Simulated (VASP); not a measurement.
# LaTl in VASP: a series of runs, part 2 of 3

VASP 6.6.1. Earlier steps stand in the parts before.

## (3) Electric field gradients, PBEsol (equal xy, yz and zx shear strains of -1 %)

INCAR

```
SYSTEM = LaTl
PREC = Accurate ; ENCUT = 520
EDIFF = 1E-8 ; ISMEAR = -1
SIGMA = 0.05 ; LREAL = .FALSE.
LASPH = .TRUE. ; NELM = 60
ALGO = Normal ; ISIF = 2
LWAVE = .FALSE. ; LCHARG = .FALSE.
GGA = PS ; LEFG = .TRUE.
NBANDS = 19
```

KPOINTS

```
regular mesh
0
G
  10 10 10
  0 0 0
```

POSCAR

```
LaTl
1.0
    3.9360000000     -0.0196800000     -0.0196800000
   -0.0196800000      3.9360000000     -0.0196800000
   -0.0196800000     -0.0196800000      3.9360000000
La Tl
1 1
Direct
    0.0000000000      0.0000000000      0.0000000000
    0.5000000000      0.5000000000      0.5000000000
```

Potentials or basis: VASP PAW PBE potentials, release 64 (La, Tl_d).

Launch:

```sh
$ cat potpaw_PBE.64/La/POTCAR potpaw_PBE.64/Tl_d/POTCAR > POTCAR
$ mpirun -np 1 vasp_std > vasp.out
```

OUTCAR:

```text
SYSTEM = LaTl
   PREC = Accurate
   ENCUT = 520
   EDIFF = 1E-8
   ISMEAR = -1
   LREAL = .FALSE.
   LASPH = .TRUE.
   NELM = 60
   ISIF = 2
   GGA = PS

 ion  position               nearest neighbor table
   1  0.000  0.000  0.000-   2 3.37   2 3.37   2 3.42   2 3.42   2 3.42   2 3.42   2 3.42   2 3.42

   2  0.500  0.500  0.500-   1 3.37   1 3.37   1 3.42   1 3.42   1 3.42   1 3.42   1 3.42   1 3.42

  LATTYP: Found a trigonal (rhomboedric) cell.
 ALAT       =     3.9360983988
 COS(alpha) =    -0.0099745013

  Lattice vectors:

 A1 = (   3.9360000000,  -0.0196800000,  -0.0196800000)
 A2 = (  -0.0196800000,   3.9360000000,  -0.0196800000)
 A3 = (  -0.0196800000,  -0.0196800000,   3.9360000000)

Analysis of symmetry for initial positions (statically):
=====================================================================
 Subroutine PRICEL returns:
 Original cell was already a primitive cell.

 Routine SETGRP: Setting up the symmetry group for a
 trigonal (rhombohedral) supercell.

 Subroutine GETGRP returns: Found 12 space group operations
 (whereof 12 operations were pure point group operations)
 out of a pool of 12 trial point group operations.

The static configuration has the point symmetry D_3d.

Analysis of symmetry for dynamics (positions and initial velocities):
=====================================================================
 Subroutine PRICEL returns:
 Original cell was already a primitive cell.

 Routine SETGRP: Setting up the symmetry group for a
 trigonal (rhombohedral) supercell.

 Subroutine GETGRP returns: Found 12 space group operations
 (whereof 12 operations were pure point group operations)
 out of a pool of 12 trial point group operations.

The dynamic configuration has the point symmetry D_3d.

 Subroutine INISYM returns: Found 12 space group operations
 (whereof 12 operations are pure point group operations),
 and found     1 'primitive' translations

----------------------------------------------------------------------------------------

                                     Primitive cell

  volume of cell :      60.9723

  direct lattice vectors                    reciprocal lattice vectors
     3.936000000 -0.019680000 -0.019680000     0.254077808  0.001276773  0.001276773
    -0.019680000  3.936000000 -0.019680000     0.001276773  0.254077808  0.001276773
    -0.019680000 -0.019680000  3.936000000     0.001276773  0.001276773  0.254077808

  length of vectors
     3.936098399  3.936098399  3.936098399     0.254084224  0.254084224  0.254084224

  position of ions in fractional coordinates (direct lattice)
     0.000000000  0.000000000  0.000000000
     0.500000000  0.500000000  0.500000000

  ion indices of the primitive-cell ions
   primitive index   ion index
                 1           1
                 2           2

----------------------------------------------------------------------------------------

 KPOINTS: regular mesh

Automatic generation of k-mesh.
 Grid dimensions read from file:
[... 72 lines left out ...]
   ISYM   =      2    0-nonsym 1-usesym 2-fastsym
   POTIM  = 0.5000    time-step for ionic-motion
   TEBEG  =    0.0;   TEEND  =   0.0 temperature during run
   PSTRESS=    0.0 pullay stress
   NELECT =      24.0000    total number of electrons
   NUPDOWN=      -1.0000    fix difference up-down
   EMIN   =  10.00;   EMAX   =-10.00  energy-range for DOS
   EFERMI =   0.00;   METHOD = LEGACY
   ISMEAR =    -1;   SIGMA  =   0.05  broadening in eV -4-tet -1-fermi 0-gaus
   EFERMI_NEDOS =   21; number of points for ismear=-14 and -15
   IALGO  =     38    algorithm
   IMIX   =      4    mixing-type and parameters
     AMIX     =   0.40;   BMIX     =  1.00
     AMIX_MAG =   1.60;   BMIX_MAG =  1.00
  volume/ion in A,a.u.               =      30.49       205.73
  Fermi-wavevector in a.u.,A,eV,Ry     =   1.199778  2.267252 19.585155  1.439468
  Thomas-Fermi vector in A             =   2.335632
   LORBIT       =      0    0 simple, 1 ext, 2 COOP (PROOUT), +10 PAW based schemes
   GGA     = PS    functional components
   LHFCALC =     F    Hartree Fock is set to
   AEXX    =    0.0000 exact exchange contribution
   IVDW    =     0    specifies the selected vdW correction
   LEPSILON=     F    determine dielectric tensor
   LRPA    =     F    only Hartree local field effects (RPA)
 non-spin polarized calculation
  energy-cutoff  :      520.00
  volume of cell :       60.97
 maximum number of plane-waves:      1665
 NGX is ok and might be reduce to    30
   NGX = 15   NGY = 15   NGZ = 15

 number of electron      23.9999999 magnetization

 Free energy of the ion-electron system (eV)
  ---------------------------------------------------
  ext. energy  EPLUGINS =         0.00000000
  ---------------------------------------------------
  free energy    TOTEN  =        -8.90981902 eV

  energy without entropy =       -8.89705282  energy(sigma->0) =       -8.90343592

 E-fermi :   7.9174     XC(G=0): -10.3258

 val. band max:        7.9114892738   @ k =   0.4000   0.1000   0.0000
 cond. band min:       7.9184303224   @ k =  -0.1000   0.4000   0.1000
 fundamental gap:      0.0069410486
 Fermi energy:         7.9174087725

 k-point     1 :       0.0000    0.0000    0.0000
  band No.  band energies     occupation
      1     -25.0093      2.00000
      2      -8.5023      2.00000
      3      -8.4857      2.00000
      4      -8.4857      2.00000
      5      -3.4412      2.00000
      6      -3.4412      2.00000
[... 505 lines left out ...]
      6      -3.3493      2.00000
[... 11 lines left out ...]
     18       9.9129      0.00000
     19       9.9395      0.00000

 [... further k-points ...]

------------------------ aborting loop because EDIFF is reached ----------------------------------------

  FORCE on cell =-STRESS in cart. coord.  units (eV):
  Direction    XX          YY          ZZ          XY          YZ          ZX
  --------------------------------------------------------------------------------------
  -------------------------------------------------------------------------------------
  Total       -0.2759634     -0.2759634     -0.2759634      0.1199703      0.1199703      0.1199703
  in kB       -7.2515271     -7.2515271     -7.2515271      3.1524759      3.1524759      3.1524759
  external PRESSURE =      -7.2515271 kB  Pullay stress =       0.0000000 kB

 VOLUME and BASIS-vectors are now :
 -----------------------------------------------------------------------------
  energy-cutoff  :      520.00
  volume of cell :       60.97
      direct lattice vectors                 reciprocal lattice vectors
     3.936000000 -0.019680000 -0.019680000     0.254077808  0.001276773  0.001276773
    -0.019680000  3.936000000 -0.019680000     0.001276773  0.254077808  0.001276773
    -0.019680000 -0.019680000  3.936000000     0.001276773  0.001276773  0.254077808

 POSITION                                       TOTAL-FORCE (eV/Angst)
 -----------------------------------------------------------------------------------
      0.00000      0.00000      0.00000        -0.000000      0.000000      0.000000
      1.94832      1.94832      1.94832         0.000000     -0.000000      0.000000
 -----------------------------------------------------------------------------------
    total drift:                                0.000000      0.000000      0.000000

  FREE ENERGIE OF THE ION-ELECTRON SYSTEM (eV)
  ---------------------------------------------------
  free  energy   TOTEN  =        -8.9098190242 eV

  energy  without entropy=       -8.8970528201  energy(sigma->0) =       -8.90343592

 Electric field gradients (V/A^2)
---------------------------------------------------------------------
 ion       V_xx      V_yy      V_zz      V_xy      V_xz      V_yz
---------------------------------------------------------------------
   1      -0.000    -0.000    -0.000    -2.261    -2.261    -2.261
   2      -0.000     0.000     0.000    -1.841    -1.841    -1.841
---------------------------------------------------------------------

 Electric field gradients after diagonalization (V/A^2)
 (convention: |V_zz| > |V_xx| > |V_yy|)
----------------------------------------------------------------------
 ion       V_xx      V_yy      V_zz     asymmetry (V_yy - V_xx)/ V_zz
----------------------------------------------------------------------
   1       2.261     2.261    -4.522       0.000
   2       1.841     1.841    -3.682       0.000
----------------------------------------------------------------------

           NMR quadrupolar parameters

 Cq : quadrupolar parameter    Cq=e*Q*V_zz/h
 eta: asymmetry parameters     (V_yy - V_xx)/ V_zz
 Q  : nuclear electric quadrupole moment in mb (millibarn)
----------------------------------------------------------------------
 ion       Cq(MHz)       eta       Q (mb)
----------------------------------------------------------------------
   1      -0.011       0.000       1.000
   2      -0.009       0.000       1.000
----------------------------------------------------------------------
```

OSZICAR:

```text
N       E                     dE             d eps       ncg     rms          rms(c)
DAV:   1     0.220133835855E+03    0.22013E+03   -0.98223E+03  4528   0.177E+03
DAV:   2     0.144790966831E+02   -0.20565E+03   -0.18757E+03  5798   0.275E+02
DAV:   3    -0.760080974724E+01   -0.22080E+02   -0.20720E+02  5750   0.130E+02
DAV:   4    -0.907689470634E+01   -0.14761E+01   -0.13880E+01  8300   0.238E+01
[... 10 lines left out ...]
DAV:  15    -0.890981906983E+01   -0.15275E-06   -0.43845E-06  6241   0.105E-02    0.644E-04
DAV:  16    -0.890981908932E+01   -0.19493E-07   -0.30284E-07  6970   0.332E-03    0.114E-03
DAV:  17    -0.890981904516E+01    0.44160E-07   -0.12802E-07  6583   0.205E-03    0.346E-04
DAV:  18    -0.890981903052E+01    0.14644E-07   -0.12203E-08  5096   0.722E-04    0.138E-04
DAV:  19    -0.890981902417E+01    0.63478E-08   -0.42439E-09  3925   0.460E-04
   1 F= -.89098190E+01 E0= -.89034359E+01  d E =-.127662E-01
```

stdout:

```text
POSCAR found type information on POSCAR LaTl
 POSCAR found :  2 types and       2 ions
 scaLAPACK will be used
 -----------------------------------------------------------------------------
|                                                                             |
|                                                                             |
|     You enforced a specific xc type in the INCAR file but a different       |
|     I HOPE YOU KNOW WHAT YOU ARE DOING!                                     |
|                                                                             |
 -----------------------------------------------------------------------------

 LDA part: xc-table for (Slater+PW92), standard interpolation
 POSCAR, INCAR and KPOINTS ok, starting setup
 FFT: planning ... GRIDC
 FFT: planning ... GRID_SOFT
 FFT: planning ... GRID
 WAVECAR not read
 entering main loop
ion   1

ion   2
```

Wall time 92 s (1 thread of AMD EPYC 9R45 (Zen 5), shared host); peak memory 0.27 GiB.

What came out:

```
Free energy                             : -8.9098 eV
Pressure                                : -0.7 GPa
Band gap on the k mesh                  : zero (bands 12 and 13 overlap by 2.52 eV)
Largest electric field gradient by atom : La -4.5; Tl -3.7 V/Å²
```

Stress tensor (GPa, compression positive):
```
-0.73  0.32  0.32
 0.32 -0.73  0.32
 0.32  0.32 -0.73
```

Levels at points of the mesh, in eV from the Fermi level:
| k point | band 10 | band 11 | band 12 | band 13 | band 14 | band 15 |
| --- | --- | --- | --- | --- | --- | --- |
| (0.00, 0.00, 0.00) | -8.00 | -0.27 | -0.27 | 1.48 | 1.48 | 1.49 |
| (0.50, 0.00, 0.00) | -6.05 | -3.12 | -0.05 | 0.52 | 0.61 | 1.60 |
| (0.50, 0.50, 0.00) | -6.31 | -0.46 | -0.39 | 0.23 | 1.53 | 1.73 |
| (0.50, 0.50, 0.50) | -4.71 | -2.45 | -2.45 | -2.42 | 1.80 | 1.80 |

Electric field gradients, principal values (V/Å²):
```csv
atom,least,middle,greatest (by size)
1 La,2.261,2.261,-4.522
2 Tl,1.841,1.841,-3.682
```

Caveat: the cell differs from its parent crystal (equal xy, yz and zx shear strains of -1 %); without QUAD_EFG the Cq values of the log hold for a quadrupole moment of 1 mb, not for the nuclei; the PAW data sets were made with another functional, which shifts forces and pressure a little; spin-orbit coupling is left out, which moves the levels of the heavy elements.

## (4) Electric field gradients, PBEsol (equal xy, yz and zx shear strains of +1 %)

INCAR

```
PREC = Accurate
ENCUT = 520
EDIFF = 1E-8
ISMEAR = -1
SIGMA = 0.05
LREAL = F
LASPH = T
NELM = 60
ALGO = Normal
ISIF = 2
LWAVE = F
LCHARG = F
GGA = PS
LEFG = T
NBANDS = 19
```

KPOINTS

```
Automatic mesh
0
Gamma
  10 10 10
```

POSCAR

```
LaTl
1.0
    3.9360000000      0.0196800000      0.0196800000
    0.0196800000      3.9360000000      0.0196800000
    0.0196800000      0.0196800000      3.9360000000
La Tl
1 1
Direct
    0.0000000000      0.0000000000      0.0000000000
    0.5000000000      0.5000000000      0.5000000000
```

Potentials or basis: VASP PAW PBE potentials, release 64 (La, Tl_d).

Launch:

```sh
$ cat potpaw_PBE.64/La/POTCAR potpaw_PBE.64/Tl_d/POTCAR > POTCAR
$ mpirun -np 1 vasp_std > vasp.out
```

OUTCAR:

```text
PREC = Accurate
   ENCUT = 520
   EDIFF = 1E-8
   ISMEAR = -1
   LREAL = F
   LASPH = T
   NELM = 60
   ISIF = 2
   GGA = PS

 ion  position               nearest neighbor table
   1  0.000  0.000  0.000-   2 3.40   2 3.40   2 3.40   2 3.40   2 3.40   2 3.40   2 3.44   2 3.44

   2  0.500  0.500  0.500-   1 3.40   1 3.40   1 3.40   1 3.40   1 3.40   1 3.40   1 3.44   1 3.44

  LATTYP: Found a trigonal (rhomboedric) cell.
 ALAT       =     3.9360983988
 COS(alpha) =     0.0100244988

  Lattice vectors:

 A1 = (   3.9360000000,   0.0196800000,   0.0196800000)
 A2 = (   0.0196800000,   3.9360000000,   0.0196800000)
 A3 = (   0.0196800000,   0.0196800000,   3.9360000000)

Analysis of symmetry for initial positions (statically):
=====================================================================
 Subroutine PRICEL returns:
 Original cell was already a primitive cell.

 Routine SETGRP: Setting up the symmetry group for a
 trigonal (rhombohedral) supercell.

[... 718 lines left out ...]
     3.936000000  0.019680000  0.019680000     0.254077681 -0.001264068 -0.001264068
     0.019680000  3.936000000  0.019680000    -0.001264068  0.254077681 -0.001264068
     0.019680000  0.019680000  3.936000000    -0.001264068 -0.001264068  0.254077681

 POSITION                                       TOTAL-FORCE (eV/Angst)
 -----------------------------------------------------------------------------------
      0.00000      0.00000      0.00000         0.000000      0.000000      0.000000
      1.98768      1.98768      1.98768        -0.000000     -0.000000      0.000000
 -----------------------------------------------------------------------------------
    total drift:                                0.000000      0.000000      0.000000

  FREE ENERGIE OF THE ION-ELECTRON SYSTEM (eV)
  ---------------------------------------------------
  free  energy   TOTEN  =        -8.9099948961 eV

  energy  without entropy=       -8.8972551238  energy(sigma->0) =       -8.90362501

 Electric field gradients (V/A^2)
---------------------------------------------------------------------
 ion       V_xx      V_yy      V_zz      V_xy      V_xz      V_yz
---------------------------------------------------------------------
   1      -0.000    -0.000    -0.000     2.272     2.272     2.272
   2      -0.000    -0.000     0.000     2.773     2.773     2.773
---------------------------------------------------------------------

 Electric field gradients after diagonalization (V/A^2)
 (convention: |V_zz| > |V_xx| > |V_yy|)
----------------------------------------------------------------------
 ion       V_xx      V_yy      V_zz     asymmetry (V_yy - V_xx)/ V_zz
----------------------------------------------------------------------
   1      -2.272    -2.272     4.545       0.000
   2      -2.773    -2.773     5.545       0.000
----------------------------------------------------------------------

           NMR quadrupolar parameters

 Cq : quadrupolar parameter    Cq=e*Q*V_zz/h
 eta: asymmetry parameters     (V_yy - V_xx)/ V_zz
 Q  : nuclear electric quadrupole moment in mb (millibarn)
----------------------------------------------------------------------
 ion       Cq(MHz)       eta       Q (mb)
----------------------------------------------------------------------
   1       0.011       0.000       1.000
   2       0.013       0.000       1.000
----------------------------------------------------------------------
```

stdout:

```text
POSCAR found type information on POSCAR LaTl
 POSCAR found :  2 types and       2 ions
 scaLAPACK will be used
 -----------------------------------------------------------------------------
|                                                                             |
|                                                                             |
|     You enforced a specific xc type in the INCAR file but a different       |
|     I HOPE YOU KNOW WHAT YOU ARE DOING!                                     |
|                                                                             |
 -----------------------------------------------------------------------------

 LDA part: xc-table for (Slater+PW92), standard interpolation
 POSCAR, INCAR and KPOINTS ok, starting setup
 FFT: planning ... GRIDC
 FFT: planning ... GRID_SOFT
 FFT: planning ... GRID
 WAVECAR not read
 entering main loop
ion   1

ion   2
```

Wall time 89 s (1 thread of AMD EPYC 9R45 (Zen 5), shared host); peak memory 0.27 GiB.

Results:

* Free energy: -8.9100 eV
* Pressure: -0.7 GPa
* Band gap on the k mesh: zero (bands 12 and 13 overlap by 2.55 eV)
* Largest electric field gradient by atom: La +4.5; Tl +5.5 V/Å²

Electric field gradients, principal values (V/Å²):
| atom | least | middle | greatest (by size) |
| --- | --- | --- | --- |
| 1 La | -2.272 | -2.272 | 4.545 |
| 2 Tl | -2.773 | -2.773 | 5.545 |

Caveat: the cell differs from its parent crystal (equal xy, yz and zx shear strains of +1 %); without QUAD_EFG the Cq values of the log hold for a quadrupole moment of 1 mb, not for the nuclei; the PAW data sets were made with another functional, which shifts forces and pressure a little; spin-orbit coupling is left out, which moves the levels of the heavy elements.

[end of part 2 of 3]

The gap in the log of VASP goes by the Fermi energy; the results here count the filled bands.